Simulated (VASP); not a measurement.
# B4OsW (P-6m2) in VASP: single point with PBEsol

Aim: the single point of B4OsW with PBEsol.

Program: VASP 6.6.1. These are calculated values, not measurements. Logs are shortened: lines on timing, memory, paths and dates and some standing lists are left out, and cuts for length are marked.

### Step 1. The structure

Symmetry: P-6m2, No. 187, hexagonal system. The conventional cell has a = 2.920 Å, b = 2.920 Å, c = 7.524 Å, α = 90.00°, β = 90.00°, γ = 120.00°. B (site symmetry 3m) has 3 B at 1.82 Å as nearest neighbours. B (site symmetry 3m) is surrounded by 3 B at 1.82 Å. Os (site symmetry -6m2) has 8 B at 2.20 to 2.27 Å as nearest neighbours. Around W (site symmetry -6m2) lie 8 B at 2.25 to 2.30 Å.

The cell comes from a database or a generator and needn't be the stable form of this composition.

### Step 2. Single point, PBEsol

Contents of INCAR:

```
ALGO     = Fast           # electronic algorithm
EDIFF    = 1E-6           # SCF threshold, eV
ENCUT    = 520            # plane-wave cutoff, eV
GGA      = PS             # functional
ISIF     = 2              # what is computed and relaxed
ISMEAR   = 1              # smearing method
ISYM     = 0            
LASPH    = True           # aspherical terms in the spheres
LCHARG   = True           # write CHGCAR
LELF     = True           # ELF
LREAL    = False          # projectors in reciprocal space
LVHAR    = True         
LWAVE    = False          # write WAVECAR
NBANDS   = 26             # bands
NELM     = 100            # most SCF steps
PREC     = Accurate       # precision mode
SIGMA    = 0.3            # smearing width, eV
```

Contents of KPOINTS:

```
Automatic mesh
0
Gamma
  11 11 4
  0.5 0.5 0.5
```

Contents of POSCAR:

```
B4OsW
1.0
    2.9204000000      0.0000000000      0.0000000000
   -1.4602000000      2.5291400000      0.0000000000
    0.0000000000      0.0000000000      7.5235100000
B Os W
4 1 1
Direct
    0.0000000000      0.0000000000      0.7071700000
    0.6666666667      0.3333333333      0.7986000000
    0.6666666667      0.3333333333      0.2014000000
    0.0000000000      0.0000000000      0.2928300000
    0.0000000000      0.0000000000      0.0000000000
    0.6666666667      0.3333333333      0.5000000000
```

Potentials or basis: VASP PAW PBE potentials, release 64 (B, Os, W_sv).

On the command line:

```bash
> cat potpaw_PBE.64/B/POTCAR potpaw_PBE.64/Os/POTCAR potpaw_PBE.64/W_sv/POTCAR > POTCAR
> mpirun -np 1 vasp_std > vasp.out
```

OUTCAR:

```text
EDIFF = 1E-6
   ENCUT = 520
   GGA = PS
   ISIF = 2
   ISMEAR = 1
   ISYM = 0
   LASPH = True
   LREAL = False
   NELM = 100
   PREC = Accurate

 ion  position               nearest neighbor table
   1  0.000  0.000  0.707-   2 1.82   2 1.82   2 1.82   5 2.20   6 2.30   6 2.30   6 2.30
   2  0.667  0.333  0.799-   1 1.82   1 1.82   1 1.82   6 2.25   5 2.27   5 2.27   5 2.27
   3  0.667  0.333  0.201-   4 1.82   4 1.82   4 1.82   6 2.25   5 2.27   5 2.27   5 2.27
   4  0.000  0.000  0.293-   3 1.82   3 1.82   3 1.82   5 2.20   6 2.30   6 2.30   6 2.30
   5  0.000  0.000  0.000-   1 2.20   4 2.20   2 2.27   3 2.27   3 2.27   2 2.27   2 2.27   3 2.27

   6  0.667  0.333  0.500-   2 2.25   3 2.25   1 2.30   4 2.30   1 2.30   4 2.30   1 2.30   4 2.30

IMPORTANT INFORMATION: All symmetrisations will be switched off!
NOSYMM: (Re-)initialisation of all symmetry stuff for point group C_1.

----------------------------------------------------------------------------------------

                                     Primitive cell

  volume of cell :      55.5694

  direct lattice vectors                    reciprocal lattice vectors
     2.920400000  0.000000000  0.000000000     0.342418847  0.197695659  0.000000000
    -1.460200000  2.529140000  0.000000000     0.000000000  0.395391319  0.000000000
     0.000000000  0.000000000  7.523510000     0.000000000  0.000000000  0.132916684

  length of vectors
     2.920400000  2.920399490  7.523510000     0.395391250  0.395391319  0.132916684

  position of ions in fractional coordinates (direct lattice)
     0.000000000  0.000000000  0.707170000
     0.666666667  0.333333333  0.798600000
     0.666666667  0.333333333  0.201400000
     0.000000000  0.000000000  0.292830000
     0.000000000  0.000000000  0.000000000
     0.666666667  0.333333333  0.500000000

  ion indices of the primitive-cell ions
   primitive index   ion index
                 1           1
                 2           2
                 3           3
                 4           4
                 5           5
                 6           6

----------------------------------------------------------------------------------------

 KPOINTS: Automatic mesh

Automatic generation of k-mesh.
 Grid dimensions read from file:
 generate k-points for:   11   11    4

 Generating k-lattice:

  Cartesian coordinates                     Fractional coordinates (reciprocal lattice)
     0.031128986  0.017972333  0.000000000     0.090909091  0.000000000  0.000000000
     0.000000000  0.035944665  0.000000000     0.000000000  0.090909091  0.000000000
     0.000000000  0.000000000  0.033229171     0.000000000  0.000000000  0.250000000

  Length of vectors
     0.035944659  0.035944665  0.033229171

  Shift w.r.t. Gamma in fractional coordinates (k-lattice)
     0.500000000  0.500000000  0.500000000

 Subroutine IBZKPT returns following result:
 ===========================================

 Found    726 irreducible k-points:

 Following reciprocal coordinates:
            Coordinates               Weight
  0.045455  0.045455  0.125000      2.000000
 -0.045455  0.090909  0.125000      2.000000
 -0.090909  0.045455  0.125000      2.000000
 -0.045455 -0.045455  0.125000      2.000000
  0.045455 -0.090909  0.125000      2.000000
  0.090909 -0.045455  0.125000      2.000000
[... 16 lines left out ...]
  0.045455 -0.272727  0.125000      2.000000
  0.272727 -0.227273  0.125000      2.000000
 [... further k-points ...]
   k-points           NKPTS =    726   k-points in BZ     NKDIM =    726   number of bands    NBANDS=     26
   number of dos      NEDOS =    301   number of ions     NIONS =      6
   total plane-waves  NPLWV =  32256
   dimension x,y,z NGX =    24 NGY =   24 NGZ =   56
   dimension x,y,z NGXF=    48 NGYF=   48 NGZF=  112
   ions per type =               4   1   1
   NGX,Y,Z   is equivalent  to a cutoff of  13.66, 13.66, 12.37 a.u.
   NGXF,Y,Z  is equivalent  to a cutoff of  27.32, 27.32, 24.75 a.u.
 SYSTEM =  unknown system
   PREC   = accura    normal or accurate (medium, high low for compatibility)
   ISTART =      0    job   : 0-new  1-cont  2-samecut
   ICHARG =      2    charge: 1-file 2-atom 10-const
   ISPIN  =      1    spin polarized calculation?
   LNONCOLLINEAR =      F non collinear calculations
   LSORBIT =      F    spin-orbit coupling
   LASPH  =      T    aspherical Exc in radial PAW
   ENCUT  =  520.0 eV  38.22 Ry    6.18 a.u.   5.43  5.43 13.99*2*pi/ulx,y,z
   NELM   =    100;   NELMIN=  2; NELMDL= -5     # of ELM steps
   EDIFF  = 0.1E-05   stopping-criterion for ELM
   LREAL  =      F    real-space projection
   EDIFFG = 0.1E-04   stopping-criterion for IOM
   NSW    =      0    number of steps for IOM
   IBRION =     -1    ionic relax: 0-MD 1-quasi-New 2-CG
   NFREE  =      0    steps in history (QN), initial steepest desc. (CG)
   ISIF   =      2    stress and relaxation
   ISYM   =      0    0-nonsym 1-usesym 2-fastsym
   POTIM  = 0.5000    time-step for ionic-motion
   TEBEG  =    0.0;   TEEND  =   0.0 temperature during run
   PSTRESS=    0.0 pullay stress
   NELECT =      34.0000    total number of electrons
   NUPDOWN=      -1.0000    fix difference up-down
   EMIN   =  10.00;   EMAX   =-10.00  energy-range for DOS
   EFERMI =   0.00;   METHOD = LEGACY
   ISMEAR =     1;   SIGMA  =   0.30  broadening in eV -4-tet -1-fermi 0-gaus
   EFERMI_NEDOS =   21; number of points for ismear=-14 and -15
   IALGO  =     68    algorithm
   IMIX   =      4    mixing-type and parameters
     AMIX     =   0.40;   BMIX     =  1.00
     AMIX_MAG =   1.60;   BMIX_MAG =  1.00
  volume/ion in A,a.u.               =       9.26        62.50
  Fermi-wavevector in a.u.,A,eV,Ry     =   1.389811  2.626363 26.280687  1.931576
  Thomas-Fermi vector in A             =   2.513806
   LORBIT       =      0    0 simple, 1 ext, 2 COOP (PROOUT), +10 PAW based schemes
   GGA     = PS    functional components
   LHFCALC =     F    Hartree Fock is set to
   AEXX    =    0.0000 exact exchange contribution
   IVDW    =     0    specifies the selected vdW correction
   LEPSILON=     F    determine dielectric tensor
   LRPA    =     F    only Hartree local field effects (RPA)
 non-spin polarized calculation
 RMM-DIIS sequential band-by-band and
 Methfessel and Paxton  Order N= 1 SIGMA  =   0.30
  energy-cutoff  :      520.00
  volume of cell :       55.57
 maximum number of plane-waves:      1534
 NGX is ok and might be reduce to    24
   NGX = 11   NGY = 11   NGZ = 27

 number of electron      33.9999998 magnetization

 Free energy of the ion-electron system (eV)
  ---------------------------------------------------
  ext. energy  EPLUGINS =         0.00000000
  ---------------------------------------------------
  free energy    TOTEN  =       -56.09196747 eV

  energy without entropy =      -56.08374959  energy(sigma->0) =      -56.08922818

 E-fermi :   8.9970     XC(G=0): -13.2213

 val. band max:        8.9945651894   @ k =   0.2273  -0.0909  -0.3750
 cond. band min:       9.0265138616   @ k =   0.2273   0.5000  -0.3750
 fundamental gap:      0.0319486722
 Fermi energy:         8.9970453911

 k-point     1 :       0.0455    0.0455    0.1250
  band No.  band energies     occupation
      1     -64.5175      2.00000
      2     -28.9637      2.00000
      3     -28.4676      2.00000
      4     -28.4321      2.00000
      5      -4.9916      2.00000
      6      -3.0404      2.00000
[... 18 lines left out ...]
     25      15.6871      0.00000
     26      16.0461      0.00000

 k-point     2 :      -0.0455    0.0909    0.1250
  band No.  band energies     occupation
      1     -64.5175      2.00000
      2     -28.9637      2.00000
      3     -28.4676      2.00000
      4     -28.4321      2.00000
      5      -4.9916      2.00000
      6      -3.0404      2.00000
[... 18 lines left out ...]
     25      15.6871      0.00000
     26      16.0461      0.00000

 k-point     3 :      -0.0909    0.0455    0.1250
  band No.  band energies     occupation
      1     -64.5175      2.00000
      2     -28.9637      2.00000
      3     -28.4676      2.00000
      4     -28.4321      2.00000
      5      -4.9916      2.00000
      6      -3.0404      2.00000
[... 18 lines left out ...]
     25      15.6871      0.00000
     26      16.0461      0.00000

 k-point     4 :      -0.0455   -0.0455    0.1250
  band No.  band energies     occupation
      1     -64.5175      2.00000
      2     -28.9637      2.00000
      3     -28.4676      2.00000
      4     -28.4321      2.00000
      5      -4.9916      2.00000
      6      -3.0404      2.00000
[... 18 lines left out ...]
     25      15.6871      0.00000
     26      16.0461      0.00000

 k-point     5 :       0.0455   -0.0909    0.1250
  band No.  band energies     occupation
      1     -64.5175      2.00000
      2     -28.9637      2.00000
      3     -28.4676      2.00000
      4     -28.4321      2.00000
      5      -4.9916      2.00000
      6      -3.0404      2.00000
[... 18 lines left out ...]
     25      15.6871      0.00000
     26      16.0461      0.00000

 k-point     6 :       0.0909   -0.0455    0.1250
  band No.  band energies     occupation
      1     -64.5175      2.00000
      2     -28.9637      2.00000
      3     -28.4676      2.00000
      4     -28.4321      2.00000
      5      -4.9916      2.00000
      6      -3.0404      2.00000
[... 427 lines left out ...]
 k-point    21 :      -0.2727    0.2273    0.1250
  band No.  band energies     occupation
      1     -64.4932      2.00000
      2     -28.9073      2.00000
      3     -28.8051      2.00000
      4     -28.5161      2.00000
      5      -3.8248      2.00000
      6      -2.2825      2.00000
[... 18 lines left out ...]
     25      16.3425      0.00000
     26      18.1308      0.00000

 k-point    22 :      -0.2273   -0.0455    0.1250
  band No.  band energies     occupation
      1     -64.4932      2.00000
      2     -28.9073      2.00000
      3     -28.8051      2.00000
      4     -28.5161      2.00000
      5      -3.8248      2.00000
      6      -2.2825      2.00000
[... 18 lines left out ...]
     25      16.3422      0.00000
     26      17.7723      0.00000

 k-point    23 :       0.0455   -0.2727    0.1250
  band No.  band energies     occupation
      1     -64.4932      2.00000
      2     -28.9073      2.00000
      3     -28.8051      2.00000
      4     -28.5161      2.00000
      5      -3.8248      2.00000
      6      -2.2825      2.00000
[... 18 lines left out ...]
     25      16.3427      0.00000
     26      18.3237      0.00000

 k-point    24 :       0.2727   -0.2273    0.1250
  band No.  band energies     occupation
      1     -64.4932      2.00000
      2     -28.9073      2.00000
      3     -28.8051      2.00000
      4     -28.5161      2.00000
      5      -3.8248      2.00000
      6      -2.2825      2.00000
[... 18 lines left out ...]
     25      16.3423      0.00000
     26      18.0036      0.00000

 [... further k-points ...]

------------------------ aborting loop because EDIFF is reached ----------------------------------------

  FORCE on cell =-STRESS in cart. coord.  units (eV):
  Direction    XX          YY          ZZ          XY          YZ          ZX
  --------------------------------------------------------------------------------------
  -------------------------------------------------------------------------------------
  Total       -1.1477935     -1.1477571     -1.0120130      0.0000029      0.0000086      0.0000055
  in kB      -33.0931908    -33.0921392    -29.1783658      0.0000833      0.0002467      0.0001589
  external PRESSURE =     -31.7878986 kB  Pullay stress =       0.0000000 kB

 VOLUME and BASIS-vectors are now :
 -----------------------------------------------------------------------------
  energy-cutoff  :      520.00
  volume of cell :       55.57
      direct lattice vectors                 reciprocal lattice vectors
     2.920400000  0.000000000  0.000000000     0.342418847  0.197695659  0.000000000
    -1.460200000  2.529140000  0.000000000     0.000000000  0.395391319  0.000000000
     0.000000000  0.000000000  7.523510000     0.000000000  0.000000000  0.132916684

 POSITION                                       TOTAL-FORCE (eV/Angst)
 -----------------------------------------------------------------------------------
      0.00000      0.00000      5.32040         0.000001     -0.000001     -0.147770
      1.46020      0.84305      6.00828        -0.000002     -0.000003      0.005241
      1.46020      0.84305      1.51523        -0.000001      0.000003     -0.005241
      0.00000      0.00000      2.20311        -0.000001     -0.000003      0.147768
      0.00000      0.00000      0.00000         0.000002      0.000004     -0.000003
      1.46020      0.84305      3.76175         0.000001     -0.000001      0.000005
 -----------------------------------------------------------------------------------
    total drift:                                0.000002      0.000016     -0.000003

  FREE ENERGIE OF THE ION-ELECTRON SYSTEM (eV)
  ---------------------------------------------------
  free  energy   TOTEN  =       -56.0919674728 eV

  energy  without entropy=      -56.0837495949  energy(sigma->0) =      -56.08922818
```

It took 13 min on 1 thread of Intel Xeon Platinum 8488C (Sapphire Rapids), shared host; peak memory 1 GiB.

What came out:

| Quantity | Value |
| --- | --- |
| Free energy | -56.0920 eV |
| Pressure | -3.2 GPa |
| Largest force | 0.148 eV/Å |
| Band gap on the k mesh | none (metal or under the smearing width) |

Forces on the atoms (eV/Å):
```
B    0.000  0.000 -0.148
B    0.000  0.000  0.005
B    0.000  0.000 -0.005
B    0.000  0.000  0.148
Os   0.000  0.000  0.000
W    0.000  0.000  0.000
```

Levels at points of the mesh, in eV from the Fermi level:
| k point | band 14 | band 15 | band 16 | band 17 | band 18 | band 19 | band 20 | band 21 |
| --- | --- | --- | --- | --- | --- | --- | --- | --- |
| (0.05, 0.05, 0.12) | -2.58 | -1.53 | -1.17 | -0.13 | 0.20 | 2.09 | 2.19 | 4.22 |

Caveat: the PAW data sets were made with another functional, which shifts forces and pressure a little.
